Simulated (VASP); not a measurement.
# BaAlGeH (P3m1) in VASP: further runs

The runs below take BaAlGeH through single point, with PBEsol.

Program: VASP 6.6.1. These are calculated values, not measurements. Logs are shortened: lines on timing, memory, paths and dates and some standing lists are left out, and cuts for length are marked.

### 1 The cell of the first run

It takes space group P3m1 (No. 156, trigonal). The conventional cell has a = 4.345 Å, b = 4.345 Å, c = 5.216 Å, α = 90.00°, β = 90.00°, γ = 120.00°. Ba (site symmetry 3m) has 3 H at 2.60 Å and 3 Ge at 3.45 Å and 3 Al at 3.47 Å within 3.5 Å. Al (site symmetry 3m) has 1 H at 1.73 Å within 2.3 Å. Ge (site symmetry 3m) has 3 Al at 2.55 Å and 3 H at 3.31 Å and 3 Ba at 3.45 Å within 3.5 Å. H (site symmetry 3m) has 1 Al at 1.73 Å within 2.3 Å.

### 2 Single point, PBEsol

The input, INCAR:

```
SYSTEM = BaAlGeH
PREC = Accurate ; ENCUT = 500
EDIFF = 1E-6 ; ISMEAR = 1
SIGMA = 0.1 ; LREAL = .FALSE.
LASPH = .TRUE. ; NELM = 120
ALGO = Normal ; ISIF = 2
LWAVE = .FALSE. ; LCHARG = .FALSE.
GGA = PS ; NBANDS = 22
GGA_COMPAT = .FALSE.
```

The input, KPOINTS:

```
Automatic mesh
0
G
  6 6 5
  0 0 0
```

The input, POSCAR:

```
BaAlGeH
1.0
    4.3448400000      0.0000000000      0.0000000000
   -2.1724200000      3.7627418200      0.0000000000
    0.0000000000      0.0000000000      5.2160600000
Ba Al Ge H
1 1 1 1
Direct
    0.0000000000      0.0000000000      0.0000000000
    0.6666666662      0.3333333324      0.5395000000
    0.3333333324      0.6666666649      0.4551000008
    0.6666666662      0.3333333324      0.8703000004
```

Potentials or basis: VASP PAW PBE potentials, release 64 (Ba_sv, Al, Ge_d, H).

Started as:

```bash
$ cat potpaw_PBE.64/Ba_sv/POTCAR potpaw_PBE.64/Al/POTCAR potpaw_PBE.64/Ge_d/POTCAR potpaw_PBE.64/H/POTCAR > POTCAR
$ mpirun -np 1 vasp_std > vasp.out
```

OUTCAR:

```text
SYSTEM = BaAlGeH
   PREC = Accurate
   ENCUT = 500
   EDIFF = 1E-6
   ISMEAR = 1
   LREAL = .FALSE.
   LASPH = .TRUE.
   NELM = 120
   ISIF = 2
   GGA = PS

 ion  position               nearest neighbor table
   1  0.000  0.000  0.000-   4 2.60   4 2.60   4 2.60   3 3.45   3 3.45   3 3.45   2 3.47   2 3.47
                             2 3.47   2 3.77   2 3.77   2 3.77   3 3.79   3 3.79   3 3.79
   2  0.667  0.333  0.539-   4 1.73   3 2.55   3 2.55   3 2.55   1 3.47   1 3.47   1 3.47   1 3.77
                             1 3.77   1 3.77
   3  0.333  0.667  0.455-   2 2.55   2 2.55   2 2.55   1 3.45   1 3.45   1 3.45   1 3.79   1 3.79
                             1 3.79
   4  0.667  0.333  0.870-   2 1.73   1 2.60   1 2.60   1 2.60

  LATTYP: Found a hexagonal cell.
 ALAT       =     4.3448400000
 C/A-ratio  =     1.2005183160

  Lattice vectors:

 A1 = (   4.3448400000,   0.0000000000,   0.0000000000)
 A2 = (  -2.1724200000,   3.7627418200,   0.0000000000)
 A3 = (   0.0000000000,   0.0000000000,   5.2160600000)

Analysis of symmetry for initial positions (statically):
=====================================================================
 Subroutine PRICEL returns:
 Original cell was already a primitive cell.

 Routine SETGRP: Setting up the symmetry group for a
 hexagonal supercell.

 Subroutine GETGRP returns: Found  6 space group operations
 (whereof  6 operations were pure point group operations)
 out of a pool of 24 trial point group operations.

The static configuration has the point symmetry C_3v.

Analysis of symmetry for dynamics (positions and initial velocities):
=====================================================================
 Subroutine PRICEL returns:
 Original cell was already a primitive cell.

 Routine SETGRP: Setting up the symmetry group for a
 hexagonal supercell.

 Subroutine GETGRP returns: Found  6 space group operations
 (whereof  6 operations were pure point group operations)
 out of a pool of 24 trial point group operations.

The dynamic configuration has the point symmetry C_3v.

 Subroutine INISYM returns: Found  6 space group operations
 (whereof  6 operations are pure point group operations),
 and found     1 'primitive' translations

----------------------------------------------------------------------------------------

                                     Primitive cell

  volume of cell :      85.2748

  direct lattice vectors                    reciprocal lattice vectors
     4.344840000  0.000000000  0.000000000     0.230158073  0.132881825  0.000000000
    -2.172420000  3.762741820  0.000000000     0.000000000  0.265763650  0.000000000
     0.000000000  0.000000000  5.216060000     0.000000000  0.000000000  0.191715586

  length of vectors
     4.344840000  4.344840004  5.216060000     0.265763650  0.265763650  0.191715586

  position of ions in fractional coordinates (direct lattice)
     0.000000000  0.000000000  0.000000000
     0.666666666  0.333333332  0.539500000
     0.333333332  0.666666665  0.455100001
     0.666666666  0.333333332  0.870300000

  ion indices of the primitive-cell ions
   primitive index   ion index
                 1           1
                 2           2
                 3           3
                 4           4

----------------------------------------------------------------------------------------

 KPOINTS: Automatic mesh

Automatic generation of k-mesh.
 Grid dimensions read from file:
 generate k-points for:    6    6    5

 Generating k-lattice:

  Cartesian coordinates                     Fractional coordinates (reciprocal lattice)
     0.038359679  0.022146971  0.000000000     0.166666667  0.000000000  0.000000000
     0.000000000  0.044293942  0.000000000     0.000000000  0.166666667  0.000000000
     0.000000000  0.000000000  0.038343117     0.000000000  0.000000000  0.200000000

  Length of vectors
     0.044293942  0.044293942  0.038343117

  Shift w.r.t. Gamma in fractional coordinates (k-lattice)
     0.000000000  0.000000000  0.000000000

 Subroutine IBZKPT returns following result:
 ===========================================

 Found     27 irreducible k-points:

 Following reciprocal coordinates:
            Coordinates               Weight
  0.000000  0.000000  0.000000      1.000000
  0.166667  0.000000  0.000000      6.000000
  0.333333  0.000000  0.000000      6.000000
  0.500000  0.000000  0.000000      3.000000
  0.166667  0.166667  0.000000      6.000000
  0.333333  0.166667  0.000000     12.000000
[... 16 lines left out ...]
  0.500000  0.000000  0.400000      6.000000
  0.166667  0.166667  0.400000     12.000000
 [... further k-points ...]
   k-points           NKPTS =     27   k-points in BZ     NKDIM =     27   number of bands    NBANDS=     22
   number of dos      NEDOS =    301   number of ions     NIONS =      4
   total plane-waves  NPLWV =  40960
   dimension x,y,z NGX =    32 NGY =   32 NGZ =   40
   dimension x,y,z NGXF=    64 NGYF=   64 NGZF=   80
   ions per type =               1   1   1   1
   NGX,Y,Z   is equivalent  to a cutoff of  12.24, 12.24, 12.75 a.u.
   NGXF,Y,Z  is equivalent  to a cutoff of  24.49, 24.49, 25.50 a.u.
 SYSTEM =  BaAlGeH
   PREC   = accura    normal or accurate (medium, high low for compatibility)
   ISTART =      0    job   : 0-new  1-cont  2-samecut
   ICHARG =      2    charge: 1-file 2-atom 10-const
   ISPIN  =      1    spin polarized calculation?
   LNONCOLLINEAR =      F non collinear calculations
   LSORBIT =      F    spin-orbit coupling
   LASPH  =      T    aspherical Exc in radial PAW
   ENCUT  =  500.0 eV  36.75 Ry    6.06 a.u.   7.92  7.92  9.51*2*pi/ulx,y,z
   NELM   =    120;   NELMIN=  2; NELMDL= -5     # of ELM steps
   EDIFF  = 0.1E-05   stopping-criterion for ELM
   LREAL  =      F    real-space projection
   EDIFFG = 0.1E-04   stopping-criterion for IOM
   NSW    =      0    number of steps for IOM
   IBRION =     -1    ionic relax: 0-MD 1-quasi-New 2-CG
   NFREE  =      0    steps in history (QN), initial steepest desc. (CG)
   ISIF   =      2    stress and relaxation
   ISYM   =      2    0-nonsym 1-usesym 2-fastsym
   POTIM  = 0.5000    time-step for ionic-motion
   TEBEG  =    0.0;   TEEND  =   0.0 temperature during run
   PSTRESS=    0.0 pullay stress
   NELECT =      28.0000    total number of electrons
   NUPDOWN=      -1.0000    fix difference up-down
   EMIN   =  10.00;   EMAX   =-10.00  energy-range for DOS
   EFERMI =   0.00;   METHOD = LEGACY
   ISMEAR =     1;   SIGMA  =   0.10  broadening in eV -4-tet -1-fermi 0-gaus
   EFERMI_NEDOS =   21; number of points for ismear=-14 and -15
   IALGO  =     38    algorithm
   IMIX   =      4    mixing-type and parameters
     AMIX     =   0.40;   BMIX     =  1.00
     AMIX_MAG =   1.60;   BMIX_MAG =  1.00
  volume/ion in A,a.u.               =      21.32       143.87
  Fermi-wavevector in a.u.,A,eV,Ry     =   1.129416  2.134287 17.355324  1.275580
  Thomas-Fermi vector in A             =   2.266109
   LORBIT       =      0    0 simple, 1 ext, 2 COOP (PROOUT), +10 PAW based schemes
   GGA     = PS    functional components
   LHFCALC =     F    Hartree Fock is set to
   AEXX    =    0.0000 exact exchange contribution
   IVDW    =     0    specifies the selected vdW correction
   LEPSILON=     F    determine dielectric tensor
   LRPA    =     F    only Hartree local field effects (RPA)
 non-spin polarized calculation
 Methfessel and Paxton  Order N= 1 SIGMA  =   0.10
  energy-cutoff  :      500.00
  volume of cell :       85.27
 maximum number of plane-waves:      2190
   NGX = 15   NGY = 15   NGZ = 19

 number of electron      28.0000001 magnetization

 Free energy of the ion-electron system (eV)
  ---------------------------------------------------
  ext. energy  EPLUGINS =         0.00000000
  ---------------------------------------------------
  free energy    TOTEN  =       -16.62305625 eV

  energy without entropy =      -16.62325132  energy(sigma->0) =      -16.62312127

 E-fermi :   3.5240     XC(G=0):  -9.5478

 val. band max:        3.4409015716   @ k =   0.0000   0.0000   0.4000
 cond. band min:       4.3239926890   @ k =   0.5000   0.0000   0.0000
 fundamental gap:      0.8830911174
 Fermi energy:         3.5240113901

 k-point     1 :       0.0000    0.0000    0.0000
  band No.  band energies     occupation
      1     -23.7480      2.00000
      2     -19.7496      2.00000
      3     -19.7496      2.00000
      4     -19.7131      2.00000
      5     -19.7131      2.00000
      6     -19.7116      2.00000
[... 14 lines left out ...]
     21       7.9252      0.00000
     22       7.9999      0.00000

 k-point     2 :       0.1667    0.0000    0.0000
  band No.  band energies     occupation
      1     -23.7361      2.00000
      2     -19.7497      2.00000
      3     -19.7489      2.00000
      4     -19.7133      2.00000
      5     -19.7131      2.00000
      6     -19.7111      2.00000
[... 14 lines left out ...]
     21       8.7172      0.00000
     22       8.9220      0.00000

 k-point     3 :       0.3333    0.0000    0.0000
  band No.  band energies     occupation
      1     -23.7122      2.00000
      2     -19.7498      2.00000
      3     -19.7474      2.00000
      4     -19.7140      2.00000
      5     -19.7132      2.00000
      6     -19.7101      2.00000
[... 14 lines left out ...]
     21      10.3601      0.00000
     22      11.0417      0.00000

 k-point     4 :       0.5000    0.0000    0.0000
  band No.  band energies     occupation
      1     -23.7001      2.00000
      2     -19.7499      2.00000
      3     -19.7466      2.00000
      4     -19.7143      2.00000
      5     -19.7132      2.00000
      6     -19.7097      2.00000
[... 14 lines left out ...]
     21      11.6406      0.00000
     22      12.0076      0.00000

 k-point     5 :       0.1667    0.1667    0.0000
  band No.  band energies     occupation
      1     -23.7182      2.00000
      2     -19.7496      2.00000
      3     -19.7479      2.00000
      4     -19.7137      2.00000
      5     -19.7132      2.00000
      6     -19.7104      2.00000
[... 14 lines left out ...]
     21       8.9050      0.00000
     22      10.2673      0.00000

 k-point     6 :       0.3333    0.1667    0.0000
  band No.  band energies     occupation
      1     -23.7001      2.00000
      2     -19.7494      2.00000
      3     -19.7471      2.00000
      4     -19.7141      2.00000
      5     -19.7134      2.00000
      6     -19.7097      2.00000
[... 14 lines left out ...]
     21      10.4656      0.00000
     22      10.9371      0.00000

 k-point     7 :       0.3333    0.3333    0.0000
  band No.  band energies     occupation
      1     -23.6941      2.00000
      2     -19.7486      2.00000
      3     -19.7475      2.00000
      4     -19.7139      2.00000
      5     -19.7138      2.00000
      6     -19.7095      2.00000
[... 324 lines left out ...]
      6     -19.7109      2.00000
[... 14 lines left out ...]
     21       9.7480      0.00000
     22      10.8056      0.00000

 k-point    21 :       0.3333    0.0000    0.4000
  band No.  band energies     occupation
      1     -23.7099      2.00000
      2     -19.7499      2.00000
      3     -19.7473      2.00000
      4     -19.7135      2.00000
      5     -19.7133      2.00000
      6     -19.7099      2.00000
[... 14 lines left out ...]
     21      10.1852      0.00000
     22      10.6849      0.00000

 k-point    22 :       0.0000    0.3333    0.4000
  band No.  band energies     occupation
      1     -23.7099      2.00000
      2     -19.7499      2.00000
      3     -19.7473      2.00000
      4     -19.7135      2.00000
      5     -19.7133      2.00000
      6     -19.7099      2.00000
[... 14 lines left out ...]
     21      10.0782      0.00000
     22      10.3365      0.00000

 k-point    23 :       0.5000    0.0000    0.4000
  band No.  band energies     occupation
      1     -23.6981      2.00000
      2     -19.7500      2.00000
      3     -19.7466      2.00000
      4     -19.7137      2.00000
      5     -19.7134      2.00000
      6     -19.7094      2.00000
[... 14 lines left out ...]
     21      10.2564      0.00000
     22      10.3537      0.00000

 k-point    24 :       0.1667    0.1667    0.4000
  band No.  band energies     occupation
      1     -23.7158      2.00000
      2     -19.7496      2.00000
      3     -19.7479      2.00000
      4     -19.7135      2.00000
      5     -19.7132      2.00000
      6     -19.7102      2.00000
[... 14 lines left out ...]
     21       9.6943      0.00000
     22      10.5408      0.00000

 [... further k-points ...]
[... 5 lines left out ...]
  --------------------------------------------------------------------------------------
  -------------------------------------------------------------------------------------
  Total       -0.3753335     -0.3753335     -0.5410135      0.0000000      0.0000000      0.0000000
  in kB       -7.0519156     -7.0519156    -10.1647781      0.0000000      0.0000000      0.0000000
  external PRESSURE =      -8.0895364 kB  Pullay stress =       0.0000000 kB

 VOLUME and BASIS-vectors are now :
 -----------------------------------------------------------------------------
  energy-cutoff  :      500.00
  volume of cell :       85.27
      direct lattice vectors                 reciprocal lattice vectors
     4.344840000  0.000000000  0.000000000     0.230158073  0.132881825  0.000000000
    -2.172420000  3.762741820  0.000000000     0.000000000  0.265763650  0.000000000
     0.000000000  0.000000000  5.216060000     0.000000000  0.000000000  0.191715586

 POSITION                                       TOTAL-FORCE (eV/Angst)
 -----------------------------------------------------------------------------------
      0.00000      0.00000      0.00000        -0.000000     -0.000000      0.009652
      2.17242      1.25425      2.81406         0.000000     -0.000000     -0.113724
     -0.00000      2.50849      2.37383        -0.000000     -0.000000     -0.019694
      2.17242      1.25425      4.53954        -0.000000      0.000000      0.123766
 -----------------------------------------------------------------------------------
    total drift:                                0.000002      0.000002     -0.000389

  FREE ENERGIE OF THE ION-ELECTRON SYSTEM (eV)
  ---------------------------------------------------
  free  energy   TOTEN  =       -16.6230562463 eV

  energy  without entropy=      -16.6232513226  energy(sigma->0) =      -16.62312127
```

It used 31 s of CPU time on 1 thread of Intel Xeon 8481C (shared host).

What came out:

```
Free energy            : -16.6231 eV
Pressure               : -0.8 GPa
Largest force          : 0.124 eV/Å
Band gap on the k mesh : 0.88 eV (least direct gap 1.31 eV)
```

Forces on the atoms (eV/Å):
```
Ba   0.000  0.000  0.010
Al   0.000  0.000 -0.114
Ge   0.000  0.000 -0.020
H    0.000  0.000  0.124
```

Caveat: the PAW data sets were made with another functional, which shifts forces and pressure a little; spin-orbit coupling is left out, which moves the levels of the heavy elements. A k mesh can miss the band edges.

### 3 Single point, PBEsol

The input, INCAR:

```
ALGO = Normal ; EDIFF = 1E-6
ENCUT = 500 ; GGA = PS
GGA_COMPAT = False ; ISIF = 2
ISMEAR = 1 ; LASPH = True
LCHARG = False ; LREAL = False
LWAVE = False ; NBANDS = 22
NELM = 120 ; PREC = Accurate
SIGMA = 0.1
```

The input, KPOINTS:

```
k-points
0
Gamma
  6 6 5
```

POSCAR is that of step 2.

Potentials or basis: VASP PAW PBE potentials, release 64 (Ba_sv, Al, Ge_d, H).

Started as:

```bash
$ cat potpaw_PBE.64/Ba_sv/POTCAR potpaw_PBE.64/Al/POTCAR potpaw_PBE.64/Ge_d/POTCAR potpaw_PBE.64/H/POTCAR > POTCAR
$ mpirun -np 1 vasp_std > vasp.out
```

Wall time 25 s (1 thread of Intel Xeon 8481C, shared host); peak memory 0.23 GiB.

The run converged. Its results:

```
Free energy            : -16.6231 eV
Pressure               : -0.8 GPa
Largest force          : 0.124 eV/Å
Band gap on the k mesh : 0.88 eV (least direct gap 1.31 eV)
```

Forces in eV/Å, atoms in the order of the input:
```
Ba   0.000  0.000  0.010
Al   0.000  0.000 -0.114
Ge   0.000  0.000 -0.020
H    0.000  0.000  0.124
```

Stress tensor (GPa, compression positive):
```
-0.71  0.00  0.00
 0.00 -0.71  0.00
 0.00  0.00 -1.02
```

Levels at points of the mesh, in eV from the valence-band top:
| k point | band 10 | band 11 | band 12 | band 13 | band 14 | band 15 | band 16 | band 17 | band 18 | band 19 |
| --- | --- | --- | --- | --- | --- | --- | --- | --- | --- | --- |
| (0.00, 0.00, 0.00) | -9.18 | -4.17 | -0.69 | -0.34 | -0.34 | 1.23 | 3.41 | 3.41 | 4.43 | 4.43 |
| (0.50, 0.00, 0.00) | -7.49 | -5.74 | -2.97 | -1.00 | -0.44 | 0.88 | 2.45 | 3.13 | 3.64 | 5.86 |

Caveat: the PAW data sets were made with another functional, which shifts forces and pressure a little; spin-orbit coupling is left out, which moves the levels of the heavy elements. PBEsol gaps usually lie below the measured ones, often by a third to a half.
